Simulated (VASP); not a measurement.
Input of a VASP 6.6.1 run:

INCAR

```
PREC     = Accurate       # precision mode
ENCUT    = 520            # plane-wave cutoff, eV
EDIFF    = 1E-6           # SCF threshold, eV
ISMEAR   = 0              # smearing method
SIGMA    = 0.05           # smearing width, eV
LREAL    = F              # projectors in reciprocal space
LASPH    = T              # aspherical terms in the spheres
NELM     = 80             # most SCF steps
ALGO     = Normal         # electronic algorithm
ISIF     = 2              # what is computed and relaxed
LWAVE    = F              # write WAVECAR
LCHARG   = T              # write CHGCAR
LDIPOL   = T            
IDIPOL   = 3            
DIPOL    = 0.5 0.5 0.500
GGA      = PE             # functional
LELF     = T              # ELF
LVHAR    = T            
LVACPOTAV= T
```

KPOINTS

```
regular mesh
0
Gamma
  10 10 1
```

File POSCAR:

```
Cu2RhO2
1.0
    3.0750008155      0.0000000000      0.0000000000
   -1.5375004078      2.6630288230      0.0000000000
    0.0000000000      0.0000000000     20.7216700000
Cu O Rh
2 2 1
Direct
    0.6666666667      0.3333333333      0.3619399402
    0.3333333333      0.6666666667      0.6380600598
    0.6666666667      0.3333333333      0.4538879400
    0.3333333333      0.6666666667      0.5461120600
    0.0000000000      0.0000000000      0.5000000000
```

Potentials or basis: VASP PAW PBE potentials, release 64 (Cu, O, Rh_pv).

Run with:

```console
$ cat potpaw_PBE.64/Cu/POTCAR potpaw_PBE.64/O/POTCAR potpaw_PBE.64/Rh_pv/POTCAR > POTCAR
$ mpirun -np 1 vasp_std > vasp.out
```

Problem. Predict the work function of the upper face.

Solution. 4.70 eV.

Problem. Estimate the work function of the lower face.

Solution. 4.70 eV.

Problem. Predict the band gap on the k mesh.

Solution. None (metal or under the smearing width).

Problem. What does it give for the largest force?

Solution. 0.703 eV/Å.

Forces on the atoms (eV/Å):
```
Cu   0.000  0.000 -0.388
Cu   0.000  0.000  0.388
O    0.000  0.000 -0.703
O    0.000  0.000  0.703
Rh   0.000  0.000  0.000
```

Caveat: an odd number of electrons without spin polarisation forces a metal; a magnetic or distorted state may lie lower; the run has no spin polarisation; semilocal functionals often make such compounds metallic where correlation or magnetic order opens a gap, which also shifts bond lengths.

Timing: the VASP run behind this needed 50 s of wall time on one MPI rank of Intel Xeon 6975P-C (Granite Rapids). The host was shared with other jobs, which can slow a run.
